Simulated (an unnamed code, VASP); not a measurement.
## SrMn2As2: VASP beside the unnamed code

One calculation is typed for both programs; each brings its own data sets and cutoff. How far apart do they land?

Calculated with the unnamed code; plane waves, with VASP 6.6.1 beside it; relaxation of cell and atoms at PBEsol and single point at HSE06.

### 1. Starting point

It takes space group P-3m1 (No. 164, trigonal). Conventional cell: a = 4.076 Å, b = 4.076 Å, c = 7.351 Å, α = 90.00°, β = 90.00°, γ = 120.00°. Nearest to Sr lie 6 As at 3.14 Å. As has 4 Mn at 2.43 to 2.48 Å and 3 Sr at 3.14 Å nearest. Nearest to Mn lie 4 As at 2.43 to 2.48 Å. Farther neighbours are not listed.

As a file:

```xyz
5
Lattice="4.0763 0.0000 0.0000 -2.0382 3.5302 0.0000 0.0000 0.0000 7.3515" Properties=species:S:1:pos:R:3 pbc="T T T"
Sr    0.0000    0.0000    0.0000
As    0.0000    2.3535    2.0734
As    2.0382    1.1767    5.2780
Mn    0.0000    2.3535    4.5014
Mn    2.0382    1.1767    2.8500
```

### 2. VASP: relaxation of cell and atoms, PBEsol

The relaxed volume is the usual yardstick between codes: its relative difference is about their pressure difference at one cell divided by the bulk modulus.

Lines of VASP's logs that name or quote its potential files are left out.

Contents of INCAR:

```
SYSTEM = SrMn2As2
PREC = Accurate
ENCUT = 450
EDIFF = 1E-06
NELM = 100
ISMEAR = 1
SIGMA = 0.15
LREAL = .FALSE.
ALGO = Normal
GGA = PS
NBANDS = 31
ISPIN = 2
MAGMOM = 0 0 0 4 -4
LASPH = .TRUE.
LMAXMIX = 4
LORBIT = 11
LWAVE = .FALSE.
LCHARG = .FALSE.
KPAR = 8
IBRION = 2
NSW = 50
ISIF = 3
EDIFFG = -0.006
```

Contents of POSCAR:

```
SrMn2As2
1.0
    4.0763099881      0.0000000000      0.0000000000
   -2.0381549941      3.5301880034      0.0000000000
    0.0000000000      0.0000000000      7.3514670000
Sr As Mn
1 2 2
Direct
    0.0000000000      0.0000000000      0.0000000000
    0.3333333333      0.6666666667      0.2820430000
    0.6666666667      0.3333333333      0.7179570000
    0.3333333333      0.6666666667      0.6123170000
    0.6666666667      0.3333333333      0.3876830000
```

Contents of KPOINTS:

```
Automatic mesh
0
Gamma
8 8 4
0 0 0
```

Potentials, in the order of the species: Sr_sv, As and Mn_pv (PBE family, release 64).

Launch:

```bash
> mpirun -np 8 vasp_std
```

Numbers of over 12 decimals in the logs are rounded to 6 here.

The log of the run:

```text
[banner, memory and clock lines left out]
running    8 mpi-ranks, on    1 nodes
 distrk:  each k-point on    1 cores,    8 groups
 distr:  one band on    1 cores,    1 groups

 POSCAR found type information on POSCAR SrAsMn
 POSCAR found :  3 types and       5 ions
|                                                                             |
|           W    W    AA    RRRRR   N    N  II  N    N   GGGG   !!!           |
|           W    W   A  A   R    R  NN   N  II  NN   N  G    G  !!!           |
|           W    W  A    A  R    R  N N  N  II  N N  N  G       !!!           |
|           W WW W  AAAAAA  RRRRR   N  N N  II  N  N N  G  GGG   !            |
|           WW  WW  A    A  R   R   N   NN  II  N   NN  G    G                |
|           W    W  A    A  R    R  N    N  II  N    N   GGGG   !!!           |
|                                                                             |
|     For optimal performance we recommend to set                             |
|       NCORE = 2 up to number-of-cores-per-socket                            |
|     NCORE specifies how many cores store one orbital (NPAR=cpu/NCORE).      |
|     This setting can greatly improve the performance of VASP for DFT.       |
|     The default, NCORE=1 might be grossly inefficient on modern             |
|     multi-core architectures or massively parallel machines. Do your        |
|     Unfortunately you need to use the default for GW and RPA                |
|     calculations (for HF NCORE is supported but not extensively tested      |
|     yet).                                                                   |
|                                                                             |

|                                                                             |
|               ----> ADVICE to this user running VASP <----                  |
|                                                                             |
|     You enforced a specific xc type in the INCAR file but a different       |
|     [... a line on the potential file left out ...]
|     I HOPE YOU KNOW WHAT YOU ARE DOING!                                     |
|                                                                             |

 LDA part: xc-table for (Slater+PW92), standard interpolation
 POSCAR, INCAR and KPOINTS ok, starting setup
 FFT: planning ... GRIDC
 FFT: planning ... GRID_SOFT
 FFT: planning ... GRID
 WAVECAR not read
 entering main loop
       N       E                     dE             d eps       ncg     rms          rms(c)
DAV:   1     0.409210975806E+03    0.40921E+03   -0.22709E+04  4748   0.138E+03
DAV:   2    -0.733969103833E+01   -0.41655E+03   -0.39995E+03  4403   0.393E+02
DAV:   3    -0.365718197305E+02   -0.29232E+02   -0.28360E+02  5571   0.105E+02
DAV:   4    -0.376551625237E+02   -0.10833E+01   -0.10781E+01  6722   0.172E+01
DAV:   5    -0.376839252108E+02   -0.28763E-01   -0.28747E-01  5719   0.245E+00    0.294E+01
DAV:   6    -0.403949485963E+02   -0.27110E+01   -0.71610E+01  5857   0.653E+01    0.313E+01
DAV:   7    -0.339443413480E+02    0.64506E+01   -0.44698E+01  5401   0.589E+01    0.136E+01
DAV:   8    -0.341110673213E+02   -0.16673E+00   -0.38206E+00  5143   0.105E+01    0.808E+00
DAV:   9    -0.339270919411E+02    0.18398E+00   -0.11877E+00  5864   0.881E+00    0.249E+00
DAV:  10    -0.339441629886E+02   -0.17071E-01   -0.20185E-01  6173   0.239E+00    0.918E-01
DAV:  11    -0.339498924268E+02   -0.57294E-02   -0.20320E-02  5335   0.108E+00    0.365E-01
DAV:  12    -0.339512447394E+02   -0.13523E-02   -0.49662E-03  5840   0.429E-01    0.193E-01
DAV:  13    -0.339512117317E+02    0.33008E-04   -0.79849E-04  5838   0.263E-01    0.753E-02
DAV:  14    -0.339512240320E+02   -0.12300E-04   -0.46593E-04  5858   0.137E-01    0.398E-02
DAV:  15    -0.339512284752E+02   -0.44433E-05   -0.34074E-05  4858   0.358E-02    0.216E-02
DAV:  16    -0.339512272635E+02    0.12117E-05   -0.80972E-06  5532   0.259E-02    0.104E-02
DAV:  17    -0.339512269886E+02    0.27491E-06   -0.90842E-06  5363   0.205E-02
   1 F= -.33951227E+02 E0= -.33950752E+02  d E =-.339512E+02  mag=     0.0000
[... from here on, the cycles between the ionic steps are left out ...]
   5 F= -.33989190E+02 E0= -.33989115E+02  d E =-.698334E-02  mag=     0.0000
   6 F= -.33989207E+02 E0= -.33989154E+02  d E =-.700063E-02  mag=     0.0000
   7 F= -.33990094E+02 E0= -.33989990E+02  d E =-.886860E-03  mag=    -0.0000
   8 F= -.33990107E+02 E0= -.33989994E+02  d E =-.899810E-03  mag=     0.0000
   9 F= -.33990056E+02 E0= -.33989930E+02  d E =-.848134E-03  mag=    -0.0000
  10 F= -.33990096E+02 E0= -.33989980E+02  d E =-.888354E-03  mag=     0.0000
  11 F= -.33990106E+02 E0= -.33989994E+02  d E =-.898765E-03  mag=     0.0000
  12 F= -.33990088E+02 E0= -.33989992E+02  d E =0.178052E-04  mag=     0.0000
  13 F= -.33990108E+02 E0= -.33990004E+02  d E =-.207415E-05  mag=    -0.0000
 curvature:  -0.44 expect dE=-0.285E-04 dE for cont linesearch -0.215E-04
 ZBRENT: interpolating
 opt :   0.4882  next Energy=   -33.990120 (dE=-0.141E-04)
 bond charge predicted
       N       E                     dE             d eps       ncg     rms          rms(c)
DAV:   1    -0.339903310183E+02   -0.22287E-03   -0.30896E-03  4682   0.571E-01    0.147E-01
DAV:   2    -0.339903474623E+02   -0.16444E-04   -0.25067E-03  5206   0.540E-01    0.178E-01
DAV:   3    -0.339901232833E+02    0.22418E-03   -0.60360E-04  5220   0.277E-01    0.237E-02
DAV:   4    -0.339901191219E+02    0.41614E-05   -0.62750E-05  6632   0.411E-02    0.200E-02
DAV:   5    -0.339901159390E+02    0.31829E-05   -0.17954E-05  5982   0.360E-02    0.142E-02
DAV:   6    -0.339901161574E+02   -0.21839E-06   -0.89818E-07  2974   0.560E-03
  14 F= -.33990116E+02 E0= -.33990007E+02  d E =-.991595E-05  mag=    -0.0000
 curvature:  -0.24 expect dE=-0.555E-05 dE for cont linesearch -0.248E-05
 trial: gam= 0.00000 g(F)=  0.346E-05 g(S)=  0.193E-04 ort =-0.283E-04 (trialstep = 0.109E+01)
 search vector abs. value=  0.227E-04
 reached required accuracy - stopping structural energy minimisation
```

From OUTCAR (step 2):

```text
ion  position               nearest neighbor table
   1  0.000  0.000  0.000-   2 3.14   3 3.14   3 3.14   2 3.14   3 3.14   2 3.14   4 3.70   5 3.70
                             5 3.70   4 3.70   4 3.70   5 3.70
   2  0.333  0.667  0.282-   4 2.43   5 2.48   5 2.48   5 2.48   1 3.14   1 3.14   1 3.14
   3  0.667  0.333  0.718-   5 2.43   4 2.48   4 2.48   4 2.48   1 3.14   1 3.14   1 3.14
   4  0.333  0.667  0.612-   2 2.43   3 2.48   3 2.48   3 2.48   5 2.88   5 2.88   5 2.88   1 3.70
                             1 3.70   1 3.70
   5  0.667  0.333  0.388-   3 2.43   2 2.48   2 2.48   2 2.48   4 2.88   4 2.88   4 2.88   1 3.70
                             1 3.70   1 3.70

  LATTYP: Found a hexagonal cell.
 ALAT       =     4.0763099881
 C/A-ratio  =     1.8034612239

 Subroutine GETGRP returns: Found 12 space group operations
 (whereof 12 operations were pure point group operations)

The static configuration has the point symmetry D_3d.

 Found     35 irreducible k-points:

   k-points           NKPTS =     35   k-points in BZ     NKDIM =     35   number of bands    NBANDS=     31

   dimension x,y,z NGX =    28 NGY =   28 NGZ =   54
   dimension x,y,z NGXF=    56 NGYF=   56 NGZF=  108

   ENCUT  =  450.0 eV  33.07 Ry    5.75 a.u.   7.05  7.05 12.72*2*pi/ulx,y,z

   NELECT =      46.0000    total number of electrons

 k-points in reciprocal lattice and weights: Automatic mesh
   0.00000000  0.00000000  0.00000000       0.004
   0.12500000  0.00000000  0.00000000       0.023
   0.25000000  0.00000000  0.00000000       0.023
   0.37500000  0.00000000  0.00000000       0.023
   0.50000000  0.00000000  0.00000000       0.012
   0.12500000  0.12500000  0.00000000       0.023
   0.25000000  0.12500000  0.00000000       0.047
   0.37500000  0.12500000  0.00000000       0.047
   0.25000000  0.25000000  0.00000000       0.023
[...]
0.25000000  0.25000000  0.50000000       0.023
   0.37500000  0.25000000  0.50000000       0.023

 average (electrostatic) potential at core
       1 -35.8807       2 -48.9659       3 -48.9659       4 -69.5978       5 -69.5978

 E-fermi :   5.0414

 spin component 1
 k-point     1 :       0.0000    0.0000    0.0000
  band No.  band energies     occupation
    ...
     17       1.9506      1.00000
     18       1.9506      1.00000
     19       3.2369      1.00000
     20       3.2369      1.00000
     21       4.4086      1.00000
     22       5.2443     -0.03336
     23       5.2443     -0.03336
     24       6.0951     -0.00000
     25       6.0951     -0.00000
     26       6.5446     -0.00000
    ...

 k-point     2 :       0.1250    0.0000    0.0000
  band No.  band energies     occupation
    ...
     19       3.0404      1.00000
     20       3.2231      1.00000
     21       4.3522      1.00000
     22       4.7239      1.00538
     23       5.0183      0.62855
     24       5.5596     -0.00001
     25       6.1063     -0.00000
     26       6.7318     -0.00000
     27       7.0349     -0.00000
     28       7.4783     -0.00000
    ...

 k-point     3 :       0.2500    0.0000    0.0000
  band No.  band energies     occupation
    ...
     19       2.7496      1.00000
     20       3.1900      1.00000
     21       3.7720      1.00000
     22       4.2287      1.00000
     23       4.5086      1.00000
     24       5.1383      0.06046
     25       6.1227     -0.00000
     26       6.2689     -0.00000
     27       6.8201     -0.00000
     28       7.0964     -0.00000
    ...

 k-point     4 :       0.3750    0.0000    0.0000
  band No.  band energies     occupation
    ...
     20       3.1562      1.00000
     21       3.2206      1.00000
     22       3.8517      1.00000
     23       4.0204      1.00000
     24       4.9531      0.91507
     25       5.9953     -0.00000
     26       6.0672     -0.00000
     27       6.1784     -0.00000
     28       6.8624     -0.00000
     29       7.9970     -0.00000
    ...

 k-point     5 :       0.5000    0.0000    0.0000
  band No.  band energies     occupation
    ...
     20       2.9196      1.00000
     21       3.1407      1.00000
     22       3.6302      1.00000
     23       3.8086      1.00000
     24       4.9360      0.96093
     25       5.8392     -0.00000
     26       5.9913     -0.00000
     27       6.0160     -0.00000
     28       6.8034     -0.00000
     29       7.9919     -0.00000
    ...

 k-point     6 :       0.1250    0.1250    0.0000
  band No.  band energies     occupation
    ...
     19       2.8414      1.00000
     20       3.1389      1.00000
     21       4.0684      1.00000
     22       4.1819      1.00000
     23       4.6299      1.00036
     24       5.2934     -0.01942
     25       6.0934     -0.00000
     26       6.4130     -0.00000
     27       6.8756     -0.00000
     28       7.3074     -0.00000
    ...

  Total       -0.0271968     -0.0271968     -0.0228076      0.0000000      0.0000000      0.0000000
  in kB       -0.4130337     -0.4130337     -0.3463765      0.0000000      0.0000000      0.0000000
  external PRESSURE =      -0.3908146 kB  Pullay stress =       0.0000000 kB

  energy-cutoff  :      450.00
  volume of cell :      105.50
      direct lattice vectors                 reciprocal lattice vectors
     4.120277227 -0.000000000 -0.000000000     0.242702116  0.140124132  0.000000000
    -2.060138614  3.568264749  0.000000000     0.000000000  0.280248264 -0.000000000
    -0.000000000  0.000000000  7.175610901     0.000000000 -0.000000000  0.139360957

 POSITION                                       TOTAL-FORCE (eV/Angst)
 -----------------------------------------------------------------------------------
      0.00000      0.00000      0.00000         0.000000      0.000000      0.000000
     -0.00000      2.37884      1.99451         0.000000     -0.000000     -0.003415
      2.06014      1.18942      5.18110        -0.000000      0.000000      0.003415
     -0.00000      2.37884      4.37790         0.000000     -0.000000     -0.004914
      2.06014      1.18942      2.79771        -0.000000      0.000000      0.004914
 -----------------------------------------------------------------------------------
    total drift:                                0.000000      0.000000     -0.000000

  FREE ENERGIE OF THE ION-ELECTRON SYSTEM (eV)
  ---------------------------------------------------
  free  energy   TOTEN  =       -33.9901161574 eV

  energy  without entropy=      -33.9897890654  energy(sigma->0) =      -33.99000713

 reached required accuracy - stopping structural energy minimisation

 total charge
# of ion       s       p       d       tot
------------------------------------------
    1        2.014   5.752   0.255   8.021
    2        1.203   1.644   0.039   2.886
    3        1.203   1.644   0.039   2.886
    4        0.295   6.263   5.029  11.587
    5        0.295   6.263   5.029  11.587
--------------------------------------------------
tot          5.010  21.566  10.391  36.967

 magnetization (x)
# of ion       s       p       d       tot
------------------------------------------
    1        0.000   0.000   0.000   0.000
    2       -0.001   0.023  -0.008   0.014
    3        0.001  -0.023   0.008  -0.014
    4        0.040   0.053   3.348   3.441
    5       -0.040  -0.053  -3.348  -3.441
--------------------------------------------------
tot          0.000   0.000   0.000   0.000

[... 1 further part left out ...]
```

CONTCAR:

```
SrMn2As2
   1.00000000000000
     4.1202772270631378   -0.0000000000006242   -0.0000000000000000
    -2.0601386135826494    3.5682647492768176    0.0000000000000000
    -0.0000000000000000    0.0000000000000000    7.1756109008884295
  Sr              As              Mn
     1     2     2
Direct
     0.0000000000000000    0.0000000000000000    0.0000000000000000
     0.3333333332999970    0.6666666667000030    0.2779565089632976
     0.6666666667000030    0.3333333332999970    0.7220434910367024
     0.3333333332999970    0.6666666667000030    0.6101080522361856
     0.6666666667000030    0.3333333332999970    0.3898919477638143
```

The k-mesh is coarse for a metal. The run keeps the 12 symmetry operations of its start, so it cannot find a distortion of lower symmetry.

(Part 1 of 2 ends here.)

[Lines on the potential files, build, host, timing and source positions are cut from VASP's logs without a mark.]

[Logs are printed without paths, hosts, clocks, repeated set-up lines and the standing remarks that a program may print on its own settings, such as how far it seeks lower states.]

[Hosts, paths, dates, database ids (printed as entryN), source tags and the programs' standing remarks are cut or masked in the printed files.]
